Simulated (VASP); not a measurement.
# RhPb (P6/mmm) in VASP: further runs, part 2 of 2

VASP 6.6.1.

## Step 4: Relaxation of cell and atoms, PBEsol

This run uses another cell than the first one, of 20.61 Å³/atom.

File INCAR:

```
  PREC = Accurate
  ENCUT = 600
  EDIFF = 1E-7
  ISMEAR = -1
  SIGMA = 0.05
  LREAL = False
  LASPH = True
  NELM = 80
  ALGO = Normal
  ISIF = 3
  LWAVE = False
  LCHARG = False
  GGA = PS
  IBRION = 2
  NSW = 60
  EDIFFG = -0.01
```

File KPOINTS:

```
Automatic mesh
0
Gamma
  5 5 5
```

File POSCAR:

```
RhPb
1.0
    5.6780000000      0.0000000000      0.0000000000
   -2.8390000000      4.9172920000      0.0000000000
    0.0000000000      0.0000000000      4.4280000000
Rh Pb
3 3
Direct
    0.5000000000      0.0000000000      0.0000000000
    0.5000000000      0.5000000000      0.0000000000
    0.0000000000      0.5000000000      0.0000000000
    0.3333333333      0.6666666667      0.5000000000
    0.6666666667      0.3333333333      0.5000000000
    0.0000000000      0.0000000000      0.0000000000
```

Potentials or basis: VASP PAW PBE potentials, release 64 (Rh_pv, Pb_d).

Launch:

```console
$ cat potpaw_PBE.64/Rh_pv/POTCAR potpaw_PBE.64/Pb_d/POTCAR > POTCAR
$ mpirun -np 1 vasp_std > vasp.out
```

OUTCAR:

```text
PREC = Accurate
   ENCUT = 600
   EDIFF = 1E-7
   ISMEAR = -1
   LREAL = False
   LASPH = True
   NELM = 80
   ISIF = 3
   GGA = PS
   IBRION = 2
   NSW = 60
   EDIFFG = -0.01

 ion  position               nearest neighbor table
   1  0.500  0.000  0.000-   4 2.75   5 2.75   4 2.75   5 2.75   2 2.84   3 2.84   2 2.84   3 2.84
                             6 2.84   6 2.84
   2  0.500  0.500  0.000-   4 2.75   5 2.75   4 2.75   5 2.75   1 2.84   6 2.84   1 2.84   6 2.84
                             3 2.84   3 2.84
   3  0.000  0.500  0.000-   4 2.75   5 2.75   4 2.75   5 2.75   1 2.84   6 2.84   6 2.84   1 2.84
                             2 2.84   2 2.84
   4  0.333  0.667  0.500-   1 2.75   1 2.75   3 2.75   3 2.75   2 2.75   2 2.75   5 3.28   5 3.28
                             5 3.28   6 3.96   6 3.96   6 3.96   6 3.96   6 3.96   6 3.96
   5  0.667  0.333  0.500-   1 2.75   1 2.75   3 2.75   3 2.75   2 2.75   2 2.75   4 3.28   4 3.28
                             4 3.28   6 3.96   6 3.96   6 3.96   6 3.96   6 3.96   6 3.96
   6  0.000  0.000  0.000-   2 2.84   3 2.84   3 2.84   2 2.84   1 2.84   1 2.84   5 3.96   5 3.96
                             4 3.96   4 3.96   5 3.96   4 3.96   5 3.96   4 3.96   5 3.96   4 3.96

  LATTYP: Found a hexagonal cell.
 ALAT       =     5.6780000000
 C/A-ratio  =     0.7798520606

  Lattice vectors:

 A1 = (   5.6780000000,   0.0000000000,   0.0000000000)
 A2 = (  -2.8390000000,   4.9172920000,   0.0000000000)
 A3 = (   0.0000000000,   0.0000000000,   4.4280000000)

Analysis of symmetry for initial positions (statically):
=====================================================================
 Subroutine PRICEL returns:
 Original cell was already a primitive cell.

 Routine SETGRP: Setting up the symmetry group for a
 hexagonal supercell.

 Subroutine GETGRP returns: Found 24 space group operations
 (whereof 24 operations were pure point group operations)
 out of a pool of 24 trial point group operations.

The static configuration has the point symmetry D_6h.

Analysis of symmetry for dynamics (positions and initial velocities):
=====================================================================
 Subroutine PRICEL returns:
 Original cell was already a primitive cell.

 Routine SETGRP: Setting up the symmetry group for a
 hexagonal supercell.

 Subroutine GETGRP returns: Found 24 space group operations
 (whereof 24 operations were pure point group operations)
 out of a pool of 24 trial point group operations.

The dynamic configuration has the point symmetry D_6h.

 Subroutine INISYM returns: Found 24 space group operations
 (whereof 24 operations are pure point group operations),
 and found     1 'primitive' translations

----------------------------------------------------------------------------------------

                                     Primitive cell

  volume of cell :     123.6315

  direct lattice vectors                    reciprocal lattice vectors
     5.678000000  0.000000000  0.000000000     0.176118352  0.101681983  0.000000000
    -2.839000000  4.917292000  0.000000000     0.000000000  0.203363965  0.000000000
     0.000000000  0.000000000  4.428000000     0.000000000  0.000000000  0.225835592

  length of vectors
     5.678000000  5.677999790  4.428000000     0.203363958  0.203363965  0.225835592

  position of ions in fractional coordinates (direct lattice)
     0.500000000  0.000000000  0.000000000
     0.500000000  0.500000000  0.000000000
     1.000000000  0.500000000  0.000000000
     0.333333333  0.666666667  0.500000000
     0.666666667  0.333333333  0.500000000
     0.000000000  0.000000000  0.000000000

[... 36 lines left out ...]
            Coordinates               Weight
  0.000000  0.000000  0.000000      1.000000
  0.200000  0.000000  0.000000      6.000000
  0.400000 -0.000000  0.000000      6.000000
  0.200000  0.200000  0.000000      6.000000
  0.400000  0.200000  0.000000      6.000000
  0.000000  0.000000  0.200000      2.000000
  0.200000  0.000000  0.200000     12.000000
  0.400000 -0.000000  0.200000     12.000000
  0.200000  0.200000  0.200000     12.000000
  0.400000  0.200000  0.200000     12.000000
  0.000000  0.000000  0.400000      2.000000
  0.200000  0.000000  0.400000     12.000000
  0.400000 -0.000000  0.400000     12.000000
  0.200000  0.200000  0.400000     12.000000
  0.400000  0.200000  0.400000     12.000000
   k-points           NKPTS =     15   k-points in BZ     NKDIM =     15   number of bands    NBANDS=     52
   number of dos      NEDOS =    301   number of ions     NIONS =      6
   total plane-waves  NPLWV =  82944
   dimension x,y,z NGX =    48 NGY =   48 NGZ =   36
   dimension x,y,z NGXF=    96 NGYF=   96 NGZF=   72
   ions per type =               3   3
   NGX,Y,Z   is equivalent  to a cutoff of  14.05, 14.05, 13.52 a.u.
   NGXF,Y,Z  is equivalent  to a cutoff of  28.11, 28.11, 27.03 a.u.
 SYSTEM =  unknown system
   PREC   = accura    normal or accurate (medium, high low for compatibility)
   ISTART =      0    job   : 0-new  1-cont  2-samecut
   ICHARG =      2    charge: 1-file 2-atom 10-const
   ISPIN  =      1    spin polarized calculation?
   LNONCOLLINEAR =      F non collinear calculations
   LSORBIT =      F    spin-orbit coupling
   LASPH  =      T    aspherical Exc in radial PAW
   ENCUT  =  600.0 eV  44.10 Ry    6.64 a.u.  11.34 11.34  8.84*2*pi/ulx,y,z
   NELM   =     80;   NELMIN=  2; NELMDL= -5     # of ELM steps
   EDIFF  = 0.1E-06   stopping-criterion for ELM
   LREAL  =      F    real-space projection
   EDIFFG = -.1E-01   stopping-criterion for IOM
   NSW    =     60    number of steps for IOM
   IBRION =      2    ionic relax: 0-MD 1-quasi-New 2-CG
   NFREE  =      1    steps in history (QN), initial steepest desc. (CG)
   ISIF   =      3    stress and relaxation
   ISYM   =      2    0-nonsym 1-usesym 2-fastsym
   POTIM  = 0.5000    time-step for ionic-motion
   TEBEG  =    0.0;   TEEND  =   0.0 temperature during run
   PSTRESS=    0.0 pullay stress
   NELECT =      87.0000    total number of electrons
   NUPDOWN=      -1.0000    fix difference up-down
   EMIN   =  10.00;   EMAX   =-10.00  energy-range for DOS
   EFERMI =   0.00;   METHOD = LEGACY
   ISMEAR =    -1;   SIGMA  =   0.05  broadening in eV -4-tet -1-fermi 0-gaus
   EFERMI_NEDOS =   21; number of points for ismear=-14 and -15
   IALGO  =     38    algorithm
   IMIX   =      4    mixing-type and parameters
     AMIX     =   0.40;   BMIX     =  1.00
     AMIX_MAG =   1.60;   BMIX_MAG =  1.00
  volume/ion in A,a.u.               =      20.61       139.05
  Fermi-wavevector in a.u.,A,eV,Ry     =   1.456146  2.751717 28.849264  2.120361
  Thomas-Fermi vector in A             =   2.573098
   LORBIT       =      0    0 simple, 1 ext, 2 COOP (PROOUT), +10 PAW based schemes
   GGA     = PS    functional components
   LHFCALC =     F    Hartree Fock is set to
   AEXX    =    0.0000 exact exchange contribution
   IVDW    =     0    specifies the selected vdW correction
   LEPSILON=     F    determine dielectric tensor
   LRPA    =     F    only Hartree local field effects (RPA)
 conjugate gradient relaxation of ions
 non-spin polarized calculation
  energy-cutoff  :      600.00
  volume of cell :      123.63
 maximum number of plane-waves:      4169
 NGX is ok and might be reduce to    48
   NGX = 23   NGY = 23   NGZ = 17

--------------------------------------- Ionic step        1  -------------------------------------------

 number of electron      86.9999996 magnetization

 Free energy of the ion-electron system (eV)
  ---------------------------------------------------
  ext. energy  EPLUGINS =         0.00000000
  ---------------------------------------------------
  free energy    TOTEN  =       -36.83906287 eV

  energy without entropy =      -36.82077978  energy(sigma->0) =      -36.82992133

------------------------ aborting loop because EDIFF is reached ----------------------------------------

  FORCE on cell =-STRESS in cart. coord.  units (eV):
  Direction    XX          YY          ZZ          XY          YZ          ZX
  --------------------------------------------------------------------------------------
  -------------------------------------------------------------------------------------
  Total       -0.5715834     -0.5715833      0.5548214      0.0000000      0.0000000      0.0000000
  in kB       -7.4073214     -7.4073207      7.1900970      0.0000000      0.0000000      0.0000000
  external PRESSURE =      -2.5415151 kB  Pullay stress =       0.0000000 kB
[... 147 lines left out ...]
--------------------------------------- Ionic step        5  -------------------------------------------

 number of electron      86.9999986 magnetization

 Free energy of the ion-electron system (eV)
  ---------------------------------------------------
  ext. energy  EPLUGINS =         0.00000000
  ---------------------------------------------------
  free energy    TOTEN  =       -36.84271815 eV

  energy without entropy =      -36.82537708  energy(sigma->0) =      -36.83404761

 E-fermi :   9.0445     XC(G=0): -11.8464

 val. band max:        9.0148188067   @ k =   0.4000  -0.0000   0.4000
 cond. band min:       9.0924281218   @ k =   0.2000   0.0000   0.0000
 fundamental gap:      0.0776093152
 Fermi energy:         9.0445213757

 k-point     1 :       0.0000    0.0000    0.0000
  band No.  band energies     occupation
      1     -36.9418      2.00000
      2     -36.7601      2.00000
      3     -36.7598      2.00000
      4     -36.7598      2.00000
      5     -36.7241      2.00000
      6     -36.7241      2.00000
[... 847 lines left out ...]
  FREE ENERGIE OF THE ION-ELECTRON SYSTEM (eV)
  ---------------------------------------------------
  free  energy   TOTEN  =       -36.8427181456 eV

  energy  without entropy=      -36.8253770800  energy(sigma->0) =      -36.83404761

 reached required accuracy - stopping structural energy minimisation
```

It took 4.4 min on 1 thread of Intel Xeon Platinum 8488C (Sapphire Rapids), shared host; peak memory 0.34 GiB.

Results:

```yaml
Free_energy: -36.8427 eV
Relaxed_volume: 20.56 Å³/atom
Relaxed_cell: a = 5.657 Å, b = 5.657 Å, c = 4.452 Å, α = 90.00°, β = 90.00°, γ = 120.00°
Space_group_after_relaxing_to_0.1_Å: P6/mmm (No. 191)
Energy_gained_by_relaxing: 0.6 meV/atom
Ionic_steps: 5
Pressure_after_relaxing: 0.0 GPa
Band_gap_on_the_k_mesh: zero (an odd number of electrons rules out a gap without spin polarisation)
```

The path:
| step | energy change (eV) | largest force (eV/Å) | pressure (GPa) | volume (Å³) |
| --- | --- | --- | --- | --- |
| 1 | 0.0000 | 0.0000 | -0.25 | 123.63 |
| 2 | -0.0033 | 0.0000 | 0.37 | 123.04 |
| 3 | -0.0034 | 0.0000 | 0.27 | 123.13 |
| 4 | -0.0034 | 0.0000 | -0.27 | 123.65 |
| 5 | -0.0037 | 0.0000 | 0.00 | 123.38 |

Final structure:
```cif
data_structure
_symmetry_space_group_name_H-M 'P 1'
_symmetry_Int_Tables_number 1
_cell_length_a 5.6571
_cell_length_b 5.6571
_cell_length_c 4.4518
_cell_angle_alpha 90.000
_cell_angle_beta 90.000
_cell_angle_gamma 120.000
_cell_volume 123.38
loop_
_atom_site_label
_atom_site_type_symbol
_atom_site_fract_x
_atom_site_fract_y
_atom_site_fract_z
_atom_site_occupancy
Rh1 Rh 0.50000 0.00000 0.00000 1
Rh2 Rh 0.50000 0.50000 0.00000 1
Rh3 Rh 0.00000 0.50000 0.00000 1
Pb1 Pb 0.33333 0.66667 0.50000 1
Pb2 Pb 0.66667 0.33333 0.50000 1
Pb3 Pb 0.00000 0.00000 0.00000 1
```

Caveat: the PAW data sets were made with another functional, which shifts forces and pressure a little; spin-orbit coupling is left out, which moves the levels of the heavy elements.

## Step 5: Summary

```csv
task,cell,k mesh,cutoff (eV),gap on the mesh (eV),pressure (GPa)
single point,"a = 5.657, b = 5.657, c = 4.451 Å, angles 90.0, 90.0, 120.0°, 6 atoms",5 × 5 × 5,520,none,0.0
single point,"a = 5.657, b = 5.657, c = 4.451 Å, angles 90.0, 90.0, 120.0°, 6 atoms",6 × 6 × 7,520,none,0.0
relaxation of cell and atoms,"relaxed from a = 5.678, b = 5.678, c = 4.428 Å, angles 90.0, 90.0, 120.0°, 6 atoms",5 × 5 × 5,600,none,0.0
```

Alike in all rows: level PBEsol; potentials or basis VASP PAW PBE potentials, release 64 (Rh_pv, Pb_d); no spin polarisation; smearing fermi-dirac 0.05 eV.

Caveats: the PAW data sets were made with another functional, which shifts forces and pressure a little; spin-orbit coupling is left out, which moves the levels of the heavy elements.

Total energies depend on the potentials used, so only differences within one code and one set of settings carry meaning.
